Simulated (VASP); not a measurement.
# Cu2IBr (P1) in VASP: density of states with PBE

Aim: the density of states of Cu2IBr with PBE.

Everything below comes from runs of VASP 6.6.1. Logs are shortened: lines on timing, memory, paths and dates and some standing lists are left out, and cuts for length are marked.

## 1. The structure

The typed cell holds 4 atoms: a = 6.799 Å, b = 6.706 Å, c = 6.715 Å, α = 33.14°, β = 33.59°, γ = 32.93°.

The cell comes from a database or a generator and needn't be the stable form of this composition.

## 2. Density of states, PBE

The input, POSCAR:

```
Cu2IBr
1.0
    1.9954000000      1.1864000000      6.3909000000
   -1.8326000000      1.1416000000      6.3487000000
    0.0426000000     -2.1955000000      6.3462000000
Cu I Br
2 1 1
Direct
    0.7448000000      0.7721000000      0.7396000000
    0.2870000000      0.2323000000      0.2232000000
    0.9971000000      0.9971000000      0.0109000000
    0.5062000000      0.4818000000      0.5165000000
```

The input, INCAR.step1:

```
SYSTEM = Cu2IBr
  PREC = Accurate
  ENCUT = 520
  EDIFF = 1E-7
  ISMEAR = 0
  SIGMA = 0.01
  LREAL = .FALSE.
  LASPH = .TRUE.
  NELM = 100
  ALGO = Normal
  ISIF = 2
  LWAVE = .FALSE.
  LCHARG = .TRUE.
  LMAXMIX = 4
  GGA = PE
  NBANDS = 26
```

The input, KPOINTS.step1:

```
regular mesh
0
G
  3 3 3
  0 0 0
```

The input, INCAR.step2:

```
SYSTEM = Cu2IBr
  PREC = Accurate
  ENCUT = 520
  EDIFF = 1E-7
  ISMEAR = -5
  SIGMA = 0.01
  LREAL = .FALSE.
  LASPH = .TRUE.
  NELM = 100
  ALGO = Normal
  ISIF = 2
  LWAVE = .FALSE.
  LCHARG = .FALSE.
  LMAXMIX = 4
  GGA = PE
  LORBIT = 11
  NBANDS = 26
  NEDOS = 1001
  ICHARG = 11
```

The input, KPOINTS.step2:

```
regular mesh
0
G
  5 5 5
  0 0 0
```

Potentials or basis: VASP PAW PBE potentials, release 64 (Cu, I, Br).

Run with:

```console
$ cat potpaw_PBE.64/Cu/POTCAR potpaw_PBE.64/I/POTCAR potpaw_PBE.64/Br/POTCAR > POTCAR
$ cp INCAR.step1 INCAR
$ cp KPOINTS.step1 KPOINTS
$ mpirun -np 1 vasp_std > vasp.out
$ cp INCAR.step2 INCAR
$ cp KPOINTS.step2 KPOINTS
$ mpirun -np 1 vasp_std > vasp.out
```

OUTCAR:

```text
SYSTEM = Cu2IBr
   PREC = Accurate
   ENCUT = 520
   EDIFF = 1E-7
   ISMEAR = -5
   LREAL = .FALSE.
   LASPH = .TRUE.
   NELM = 100
   ISIF = 2
   GGA = PE
   LORBIT = 11
   ICHARG = 11

 ion  position               nearest neighbor table
   1  0.745  0.772  0.740-   4 2.58   3 2.68   3 2.77   3 2.78
   2  0.287  0.232  0.223-   4 2.58   4 2.67   3 2.71   3 2.77   3 2.87
   3  0.997  0.997  0.011-   1 2.68   2 2.71   1 2.77   2 2.77   1 2.78   2 2.87
   4  0.506  0.482  0.517-   2 2.58   1 2.58   2 2.67

  LATTYP: Found a triclinic cell.
 ALAT       =     3.9054671347
 B/A-ratio  =     0.9801321202
 C/A-ratio  =     1.7410128029
 COS(alpha) =     0.0089650774
 COS(beta)  =     0.3085876738
 COS(gamma) =     0.5099763004

  Lattice vectors:

 A1 = (   1.9528000000,   3.3819000000,   0.0447000000)
 A2 = (  -1.8752000000,   3.3371000000,   0.0025000000)
 A3 = (   1.9954000000,   1.1864000000,   6.3909000000)

Analysis of symmetry for initial positions (statically):
=====================================================================
 Subroutine PRICEL returns:
 Original cell was already a primitive cell.

 Routine SETGRP: Setting up the symmetry group for a
 triclinic supercell.

 Subroutine GETGRP returns: Found  1 space group operations
 (whereof  1 operations were pure point group operations)
 out of a pool of  2 trial point group operations.

The static configuration has the point symmetry C_1 .

Analysis of symmetry for dynamics (positions and initial velocities):
=====================================================================
 Subroutine PRICEL returns:
 Original cell was already a primitive cell.

 Routine SETGRP: Setting up the symmetry group for a
 triclinic supercell.

 Subroutine GETGRP returns: Found  1 space group operations
 (whereof  1 operations were pure point group operations)
 out of a pool of  2 trial point group operations.

The dynamic configuration has the point symmetry C_1 .

 Subroutine INISYM returns: Found  1 space group operations
 (whereof  1 operations are pure point group operations),
 and found     1 'primitive' translations

----------------------------------------------------------------------------------------

                                     Primitive cell

  volume of cell :      81.7909
[... 95 lines left out ...]
   EDIFF  = 0.1E-06   stopping-criterion for ELM
   LREAL  =      F    real-space projection
   EDIFFG = 0.1E-05   stopping-criterion for IOM
   NSW    =      0    number of steps for IOM
   IBRION =     -1    ionic relax: 0-MD 1-quasi-New 2-CG
   NFREE  =      0    steps in history (QN), initial steepest desc. (CG)
   ISIF   =      2    stress and relaxation
   ISYM   =      2    0-nonsym 1-usesym 2-fastsym
   POTIM  = 0.5000    time-step for ionic-motion
   TEBEG  =    0.0;   TEEND  =   0.0 temperature during run
   PSTRESS=    0.0 pullay stress
   NELECT =      36.0000    total number of electrons
   NUPDOWN=      -1.0000    fix difference up-down
   EMIN   =  10.00;   EMAX   =-10.00  energy-range for DOS
   EFERMI =   0.00;   METHOD = LEGACY
   ISMEAR =    -5;   SIGMA  =   0.01  broadening in eV -4-tet -1-fermi 0-gaus
   EFERMI_NEDOS =   21; number of points for ismear=-14 and -15
   IALGO  =     38    algorithm
   IMIX   =      4    mixing-type and parameters
     AMIX     =   0.40;   BMIX     =  1.00
     AMIX_MAG =   1.60;   BMIX_MAG =  1.00
  volume/ion in A,a.u.               =      20.45       137.99
  Fermi-wavevector in a.u.,A,eV,Ry     =   1.245300  2.353276 21.099535  1.550772
  Thomas-Fermi vector in A             =   2.379528
   LORBIT       =     11    0 simple, 1 ext, 2 COOP (PROOUT), +10 PAW based schemes
   GGA     = PE    functional components
   LHFCALC =     F    Hartree Fock is set to
   AEXX    =    0.0000 exact exchange contribution
   IVDW    =     0    specifies the selected vdW correction
   LEPSILON=     F    determine dielectric tensor
   LRPA    =     F    only Hartree local field effects (RPA)
 non-spin polarized calculation
 Fermi weights with tetrahedron method with Bloechl corrections
  energy-cutoff  :      520.00
  volume of cell :       81.79
 maximum number of plane-waves:      2220
 NGX is ok and might be reduce to    54

 number of electron      35.9999990 magnetization

 Free energy of the ion-electron system (eV)
  ---------------------------------------------------
  ext. energy  EPLUGINS =         0.00000000
  ---------------------------------------------------
  free energy    TOTEN  =       -10.48889668 eV

  energy without entropy =      -10.48889668  energy(sigma->0) =      -10.48889668

 E-fermi :   6.2500     XC(G=0): -10.3310

 val. band max:        6.2336371855   @ k =   0.0000   0.0000   0.0000
 cond. band min:       6.3376967507   @ k =   0.4000  -0.2000   0.4000
 fundamental gap:      0.1040595652
 Fermi energy:         6.2499603956

 k-point     1 :       0.0000    0.0000    0.0000
  band No.  band energies     occupation
      1     -10.2559      2.00000
      2      -8.0352      2.00000
      3      -0.8726      2.00000
      4       1.9899      2.00000
      5       2.1251      2.00000
      6       3.5484      2.00000
[... 685 lines left out ...]
     25      12.9562      0.00000
     26      14.3763      0.00000

 [... further k-points ...]
[... 5 lines left out ...]
  --------------------------------------------------------------------------------------
  -------------------------------------------------------------------------------------
  Total        2.2943552      2.1732137      1.7797210     -0.1303081     -0.2054111     -0.0507558
  in kB       44.9434296     42.5704255     34.8624151     -2.5525654     -4.0237352     -0.9942393
  external PRESSURE =      40.7920901 kB  Pullay stress =       0.0000000 kB

 VOLUME and BASIS-vectors are now :
 -----------------------------------------------------------------------------
  energy-cutoff  :      520.00
  volume of cell :       81.79
      direct lattice vectors                 reciprocal lattice vectors
     1.995400000  1.186400000  6.390900000     0.258994468  0.145499066  0.048597591
    -1.832600000  1.141600000  6.348700000    -0.263603291  0.151495507  0.054180121
     0.042600000 -2.195500000  6.346200000     0.002888417 -0.298079088  0.054433254

 POSITION                                       TOTAL-FORCE (eV/Angst)
 -----------------------------------------------------------------------------------
      0.10273      0.14127     14.35542         0.060466     -0.055709     -0.005186
      0.15648      0.11565      4.72546        -0.064895     -0.061467      0.043871
      0.16279      2.29732     12.77183        -0.005772      0.128735     -0.050658
      0.14913      0.01660      9.57169         0.010201     -0.011560      0.011973
 -----------------------------------------------------------------------------------
    total drift:                                0.000221     -0.001851      0.001599

  FREE ENERGIE OF THE ION-ELECTRON SYSTEM (eV)
  ---------------------------------------------------
  free  energy   TOTEN  =       -10.4888966794 eV

  energy  without entropy=      -10.4888966794  energy(sigma->0) =      -10.48889668

 total charge

# of ion       s       p       d       tot
------------------------------------------
    1        0.288   0.206   9.372   9.865
    2        0.283   0.202   9.373   9.858
    3        1.507   2.744   0.064   4.314
    4        1.615   3.192   0.042   4.849
--------------------------------------------------
tot          3.693   6.343  18.851  28.887
```

OUTCAR.step1:

```text
SYSTEM = Cu2IBr
   PREC = Accurate
   ENCUT = 520
   EDIFF = 1E-7
   ISMEAR = 0
   LREAL = .FALSE.
[... 629 lines left out ...]
      0.15648      0.11565      4.72546        -0.058813     -0.046716      0.036757
      0.16279      2.29732     12.77183         0.002211      0.112792     -0.057571
      0.14913      0.01660      9.57169         0.006785     -0.022438      0.005123
 -----------------------------------------------------------------------------------
    total drift:                                0.000074      0.000028      0.000883

  FREE ENERGIE OF THE ION-ELECTRON SYSTEM (eV)
  ---------------------------------------------------
  free  energy   TOTEN  =       -10.2430273830 eV

  energy  without entropy=      -10.2430273830  energy(sigma->0) =      -10.24302738
```

OSZICAR.step1:

```text
N       E                     dE             d eps       ncg     rms          rms(c)
DAV:   1     0.277423059719E+03    0.27742E+03   -0.15480E+04   728   0.167E+03
DAV:   2     0.186734354160E+02   -0.25875E+03   -0.24656E+03   728   0.336E+02
DAV:   3    -0.945532662347E+01   -0.28129E+02   -0.26949E+02  1034   0.125E+02
DAV:   4    -0.106504202353E+02   -0.11951E+01   -0.11898E+01   936   0.238E+01
DAV:   5    -0.106871403648E+02   -0.36720E-01   -0.36698E-01  1008   0.400E+00    0.112E+01
DAV:   6    -0.105099560058E+02    0.17718E+00   -0.66756E+00   906   0.496E+01    0.531E+00
DAV:   7    -0.102517892494E+02    0.25817E+00   -0.22035E+00   822   0.356E+01    0.257E+00
DAV:   8    -0.102450143219E+02    0.67749E-02   -0.59569E-02  1164   0.381E+00    0.953E-01
DAV:   9    -0.102428078375E+02    0.22065E-02   -0.17622E-02  1072   0.323E+00    0.125E-01
DAV:  10    -0.102430214615E+02   -0.21362E-03   -0.37901E-03  1074   0.208E+00    0.112E-01
DAV:  11    -0.102430167751E+02    0.46865E-05   -0.46861E-04  1148   0.782E-01    0.932E-02
DAV:  12    -0.102430161299E+02    0.64512E-06   -0.97653E-05  1214   0.302E-01    0.303E-02
DAV:  13    -0.102430277612E+02   -0.11631E-04   -0.41615E-05  1116   0.200E-01    0.203E-02
DAV:  14    -0.102430280929E+02   -0.33173E-06   -0.45452E-06  1142   0.200E-02    0.147E-02
DAV:  15    -0.102430275165E+02    0.57639E-06   -0.10927E-06  1064   0.246E-02    0.238E-03
DAV:  16    -0.102430273208E+02    0.19568E-06   -0.24599E-07   540   0.174E-02    0.904E-04
DAV:  17    -0.102430273830E+02   -0.62211E-07   -0.31754E-07   664   0.425E-03
   1 F= -.10243027E+02 E0= -.10243027E+02  d E =-.106805E-31
```

Run time: 2.8 min. Hardware: 1 thread of Intel Xeon 6975P-C (Granite Rapids), shared host; peak memory 0.42 GiB.

What came out:

* Valence electrons inside the program's atomic spheres: Cu 9.87, 9.86; I 4.31; Br 4.85

Levels at points of the mesh, in eV from the valence-band top:
```tsv
k point	band 14	band 15	band 16	band 17	band 18	band 19	band 20	band 21	band 22	band 23
(0.00, 0.00, 0.00)	-1.84	-1.80	-1.77	-0.11	0.00	0.43	3.01	4.74	5.06	6.32
```

States per cell in windows of 1 eV (zero at the valence-band top; states under -8 eV left out):
```tsv
from (eV)	total	Cu2_d	Cu1_d	Br4_p	I3_p	Cu1_p	Cu2_p
-8.0	0.00	0.00	0.00	0.00	0.00	0.00	0.00
-7.0	2.12	0.04	0.04	0.46	0.31	0.02	0.02
-6.0	2.31	0.06	0.06	0.59	0.33	0.04	0.04
-5.0	4.77	0.41	0.41	1.25	0.77	0.06	0.06
-4.0	2.72	0.36	0.40	0.35	0.71	0.03	0.03
-3.0	3.70	1.51	1.76	0.03	0.03	0.00	0.00
-2.0	13.56	6.20	5.61	0.32	0.23	0.03	0.03
-1.0	2.56	0.80	0.81	0.19	0.36	0.02	0.02
0.0	0.22	0.01	0.01	0.01	0.01	0.00	0.00
1.0	0.93	0.02	0.02	0.06	0.06	0.02	0.02
2.0	1.84	0.04	0.04	0.12	0.10	0.07	0.07
3.0	1.01	0.02	0.02	0.06	0.04	0.05	0.05
4.0	1.76	0.03	0.03	0.11	0.08	0.11	0.10
5.0	3.36	0.08	0.08	0.14	0.12	0.25	0.25
6.0	2.99	0.07	0.07	0.20	0.16	0.18	0.19
7.0	2.04	0.04	0.04	0.13	0.16	0.13	0.13
```

Caveat: the k mesh is coarse (spacing up to 0.65 Å⁻¹), so the values aren't converged. The run has no spin-orbit coupling, so splittings on I are missing.
